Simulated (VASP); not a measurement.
# NdFeGe: equation of state with PBE

NdFeGe:

```
CELL_PARAMETERS angstrom
4.20570 0.00000 0.00000
-2.10285 3.64224 0.00000
0.00000 0.00000 4.12429
ATOMIC_POSITIONS crystal
Nd 0.66667 0.33333 0.00000
Ge 0.33333 0.66667 0.50000
Fe 0.00000 0.00000 0.50000
```

The cell comes from a database or a generator and needn't be the stable form of this composition.

```
Program                : VASP 6.6.1
Task                   : equation of state
Functional             : PBE
Potentials or basis    : VASP PAW PBE potentials, release 64 (Nd, Ge_d, Fe)
Cutoff                 : 520 eV
k mesh                 : 7 × 7 × 7
Occupations            : fermi-dirac, width 0.05 eV
Spin                   : collinear spin, ferromagnetic start
Starting moments       : [3.0, 0.0, 3.0] μB
Further INCAR settings : ALGO = Normal; EDIFF = 1e-07; NBANDS = 29
```

```yaml
Equilibrium_volume: "20.68 Å³/atom (rough: see the caveat)"
Bulk_modulus_at_fixed_shape_and_positions: 135 GPa (rough)
```

Energy against volume, from the lowest point:
| volume (Å³/atom) | energy (meV/atom) |
| --- | --- |
| 19.795 | 21.02 |
| 20.216 | 1.31 |
| 20.638 | 0.00 |
| 21.059 | 2.28 |
| 21.480 | 7.69 |
| 21.901 | 15.82 |
| 22.322 | 26.37 |

All runs of the series together: 14 min on 1 thread of Intel(R) Xeon(R) 6975P-C (Granite Rapids), with other jobs on the host.

Caveat: the fit is doubtful: noisy points or a state that changes with volume; the magnetic or orbital state may not be the lowest; the cell was scaled at fixed shape and fractional positions, which overstates the stiffness of a crystal with free parameters, most of all of layers and chains; without U or exact exchange the f levels are misplaced, which can close gaps and shift moments and volumes. The state reached can hang on the start; a lower one may exist.
